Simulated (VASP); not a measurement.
# Pt3Rh (Pm-3m) in VASP: single point with PBEsol

Aim: the single point of Pt3Rh with PBEsol.

Program: VASP 6.6.1. These are calculated values, not measurements. Logs are shortened: lines on timing, memory, paths and dates and some standing lists are left out, and cuts for length are marked.

## Step 1: The cell of the first run

Symmetry: Pm-3m, No. 221, cubic system. The conventional cell has a = 3.910 Å, b = 3.910 Å, c = 3.910 Å, α = 90.00°, β = 90.00°, γ = 90.00°. Rh (site symmetry m-3m) has 12 Pt at 2.76 Å within 3.6 Å. Within 3.6 Å of Pt (site symmetry 4/mmm) lie 4 Rh at 2.76 Å and 8 Pt at 2.76 Å.

## Step 2: Single point, PBEsol

POSCAR reads:

```
Pt3Rh
1.0
    3.9098689900      0.0000000000      0.0000000000
    0.0000000000      3.9098689900      0.0000000000
    0.0000000000      0.0000000000      3.9098689900
Rh Pt
1 3
Direct
    0.5000000000      0.5000000000      0.5000000000
    0.5000000000      0.0000000000      0.0000000000
    0.0000000000      0.0000000000      0.5000000000
    0.0000000000      0.5000000000      0.0000000000
```

INCAR.step1 reads:

```
PREC = Accurate ; ENCUT = 400
EDIFF = 1E-6 ; ISMEAR = -1
SIGMA = 0.15 ; LREAL = F
LASPH = T ; NELM = 120
ALGO = Normal ; ISIF = 2
LWAVE = F ; LCHARG = T
LMAXMIX = 4 ; GGA = PS
NBANDS = 30 ; GGA_COMPAT = F
NEDOS = 2001 ; LORBIT = 11
```

KPOINTS.step1 reads:

```
Automatic mesh
0
Gamma
  7 7 7
```

INCAR.step2 reads:

```
PREC = Accurate ; ENCUT = 400
EDIFF = 1E-6 ; ISMEAR = -5
SIGMA = 0.15 ; LREAL = F
LASPH = T ; NELM = 120
ALGO = Normal ; ISIF = 2
LWAVE = F ; LCHARG = F
LMAXMIX = 4 ; GGA = PS
LORBIT = 11 ; NEDOS = 1001
ICHARG = 11 ; GGA_COMPAT = F
```

KPOINTS.step2 reads:

```
Automatic mesh
0
Gamma
  11 11 11
```

Potentials or basis: VASP PAW PBE potentials, release 64 (Rh_pv, Pt).

Started as:

```sh
cat potpaw_PBE.64/Rh_pv/POTCAR potpaw_PBE.64/Pt/POTCAR > POTCAR
cp INCAR.step1 INCAR
cp KPOINTS.step1 KPOINTS
mpirun -np 1 vasp_std > vasp.out
cp INCAR.step2 INCAR
cp KPOINTS.step2 KPOINTS
mpirun -np 1 vasp_std > vasp.out
```

OUTCAR:

```text
PREC = Accurate
   ENCUT = 400
   EDIFF = 1E-6
   ISMEAR = -5
   LREAL = F
   LASPH = T
   NELM = 120
   ISIF = 2
   GGA = PS
   LORBIT = 11
   ICHARG = 11

 ion  position               nearest neighbor table
   1  0.500  0.500  0.500-   2 2.76   3 2.76   4 2.76   2 2.76   4 2.76   2 2.76   3 2.76   2 2.76
                             3 2.76   4 2.76   4 2.76   3 2.76
   2  0.500  0.000  0.000-   1 2.76   3 2.76   4 2.76   1 2.76   3 2.76   1 2.76   4 2.76   1 2.76
                             3 2.76   4 2.76   3 2.76   4 2.76
   3  0.000  0.000  0.500-   1 2.76   2 2.76   4 2.76   2 2.76   4 2.76   1 2.76   4 2.76   4 2.76
                             1 2.76   2 2.76   2 2.76   1 2.76
   4  0.000  0.500  0.000-   1 2.76   2 2.76   3 2.76   1 2.76   3 2.76   2 2.76   3 2.76   3 2.76
                             1 2.76   2 2.76   1 2.76   2 2.76

  LATTYP: Found a simple cubic cell.
 ALAT       =     3.9098689900

  Lattice vectors:

 A1 = (   3.9098689900,   0.0000000000,   0.0000000000)
 A2 = (   0.0000000000,   3.9098689900,   0.0000000000)
 A3 = (   0.0000000000,   0.0000000000,   3.9098689900)

Analysis of symmetry for initial positions (statically):
=====================================================================
 Subroutine PRICEL returns:
 Original cell was already a primitive cell.

 Routine SETGRP: Setting up the symmetry group for a
 simple cubic supercell.

 Subroutine GETGRP returns: Found 48 space group operations
 (whereof 48 operations were pure point group operations)
 out of a pool of 48 trial point group operations.

The static configuration has the point symmetry O_h .

Analysis of symmetry for dynamics (positions and initial velocities):
=====================================================================
 Subroutine PRICEL returns:
 Original cell was already a primitive cell.

 Routine SETGRP: Setting up the symmetry group for a
 simple cubic supercell.

 Subroutine GETGRP returns: Found 48 space group operations
 (whereof 48 operations were pure point group operations)
 out of a pool of 48 trial point group operations.

The dynamic configuration has the point symmetry O_h .

 Subroutine INISYM returns: Found 48 space group operations
 (whereof 48 operations are pure point group operations),
 and found     1 'primitive' translations

----------------------------------------------------------------------------------------

                                     Primitive cell

  volume of cell :      59.7705

  direct lattice vectors                    reciprocal lattice vectors
[... 106 lines left out ...]
   EMIN   =  10.00;   EMAX   =-10.00  energy-range for DOS
   EFERMI =   0.00;   METHOD = LEGACY
   ISMEAR =    -5;   SIGMA  =   0.15  broadening in eV -4-tet -1-fermi 0-gaus
   EFERMI_NEDOS =   21; number of points for ismear=-14 and -15
   IALGO  =     38    algorithm
   IMIX   =      4    mixing-type and parameters
     AMIX     =   0.40;   BMIX     =  1.00
     AMIX_MAG =   1.60;   BMIX_MAG =  1.00
  volume/ion in A,a.u.               =      14.94       100.84
  Fermi-wavevector in a.u.,A,eV,Ry     =   1.489304  2.814377 30.178096  2.218028
  Thomas-Fermi vector in A             =   2.602230
   LORBIT       =     11    0 simple, 1 ext, 2 COOP (PROOUT), +10 PAW based schemes
   GGA     = PS    functional components
   LHFCALC =     F    Hartree Fock is set to
   AEXX    =    0.0000 exact exchange contribution
   IVDW    =     0    specifies the selected vdW correction
   LEPSILON=     F    determine dielectric tensor
   LRPA    =     F    only Hartree local field effects (RPA)
 non-spin polarized calculation
 Fermi weights with tetrahedron method with Bloechl corrections
  energy-cutoff  :      400.00
  volume of cell :       59.77
 maximum number of plane-waves:      1100
 NGX is ok and might be reduce to    28

 number of electron      45.0000007 magnetization

 Free energy of the ion-electron system (eV)
  ---------------------------------------------------
  ext. energy  EPLUGINS =         0.00000000
  ---------------------------------------------------
  free energy    TOTEN  =       -29.04512690 eV

  energy without entropy =      -29.04512690  energy(sigma->0) =      -29.04512690

 E-fermi :  11.0420     XC(G=0): -13.6866

 val. band max:       11.2655460831   @ k =   0.0000   0.0000   0.0000
 cond. band min:      10.9209520592   @ k =   0.2727   0.0000   0.0000
 fundamental gap:     -0.3445940239
 Fermi energy:        11.0419536014

 k-point     1 :       0.0000    0.0000    0.0000
  band No.  band energies     occupation
      1     -35.2779      2.00000
      2     -35.2779      2.00000
      3     -35.2779      2.00000
      4       1.2448      2.00000
      5       4.0558      2.00000
      6       4.2854      2.00000
[... 709 lines left out ...]
     26      15.8288      0.00000
     27      15.9871      0.00000

 [... further k-points ...]

------------------------ aborting loop because EDIFF is reached ----------------------------------------

  FORCE on cell =-STRESS in cart. coord.  units (eV):
  Direction    XX          YY          ZZ          XY          YZ          ZX
  --------------------------------------------------------------------------------------
  -------------------------------------------------------------------------------------
  Total       -3.4310699     -3.4310699     -3.4310699      0.0000000      0.0000000     -0.0000000
  in kB      -91.9715567    -91.9715567    -91.9715567      0.0000000      0.0000000     -0.0000000
  external PRESSURE =     -91.9715567 kB  Pullay stress =       0.0000000 kB

 VOLUME and BASIS-vectors are now :
 -----------------------------------------------------------------------------
  energy-cutoff  :      400.00
  volume of cell :       59.77
      direct lattice vectors                 reciprocal lattice vectors
     3.909868990  0.000000000  0.000000000     0.255763045  0.000000000  0.000000000
     0.000000000  3.909868990  0.000000000     0.000000000  0.255763045  0.000000000
     0.000000000  0.000000000  3.909868990     0.000000000  0.000000000  0.255763045

 POSITION                                       TOTAL-FORCE (eV/Angst)
 -----------------------------------------------------------------------------------
      1.95493      1.95493      1.95493         0.000000      0.000000      0.000000
      1.95493      0.00000      0.00000         0.000000      0.000000      0.000000
      0.00000      0.00000      1.95493         0.000000      0.000000      0.000000
      0.00000      1.95493      0.00000         0.000000      0.000000      0.000000
 -----------------------------------------------------------------------------------
    total drift:                               -0.000000      0.000000      0.000000

  FREE ENERGIE OF THE ION-ELECTRON SYSTEM (eV)
  ---------------------------------------------------
  free  energy   TOTEN  =       -29.0451268993 eV

  energy  without entropy=      -29.0451268993  energy(sigma->0) =      -29.04512690

 total charge

# of ion       s       p       d       tot
------------------------------------------
    1        0.343   6.262   7.022  13.627
    2        0.654   0.625   8.017   9.296
    3        0.654   0.625   8.017   9.296
    4        0.654   0.625   8.017   9.296
--------------------------------------------------
tot          2.306   8.137  31.074  41.516
```

OUTCAR.step1:

```text
PREC = Accurate
   ENCUT = 400
   EDIFF = 1E-6
   ISMEAR = -1
   LREAL = F
   LASPH = T
   NELM = 120
   ISIF = 2
   GGA = PS
[... 887 lines left out ...]
    total drift:                                0.000000      0.000000      0.000000

  FREE ENERGIE OF THE ION-ELECTRON SYSTEM (eV)
  ---------------------------------------------------
  free  energy   TOTEN  =       -29.3159157023 eV

  energy  without entropy=      -28.8543258181  energy(sigma->0) =      -29.08512076

 total charge

# of ion       s       p       d       tot
------------------------------------------
    1        0.344   6.262   7.083  13.688
    2        0.655   0.624   7.998   9.277
    3        0.655   0.624   7.998   9.277
    4        0.655   0.624   7.998   9.277
--------------------------------------------------
tot          2.309   8.134  31.076  41.519
```

Run time: 50 s. Hardware: 1 thread of Intel Xeon Platinum 8488C (Sapphire Rapids), shared host; peak memory 0.18 GiB.

Results:

```
Valence electrons inside the program's atomic spheres : Rh 13.63; Pt 9.30
```

Caveat: the PAW data sets were made with another functional, which shifts forces and pressure a little; spin-orbit coupling is left out, which moves the levels of the heavy elements; tetrahedron occupations give inexact forces and stress in metals.
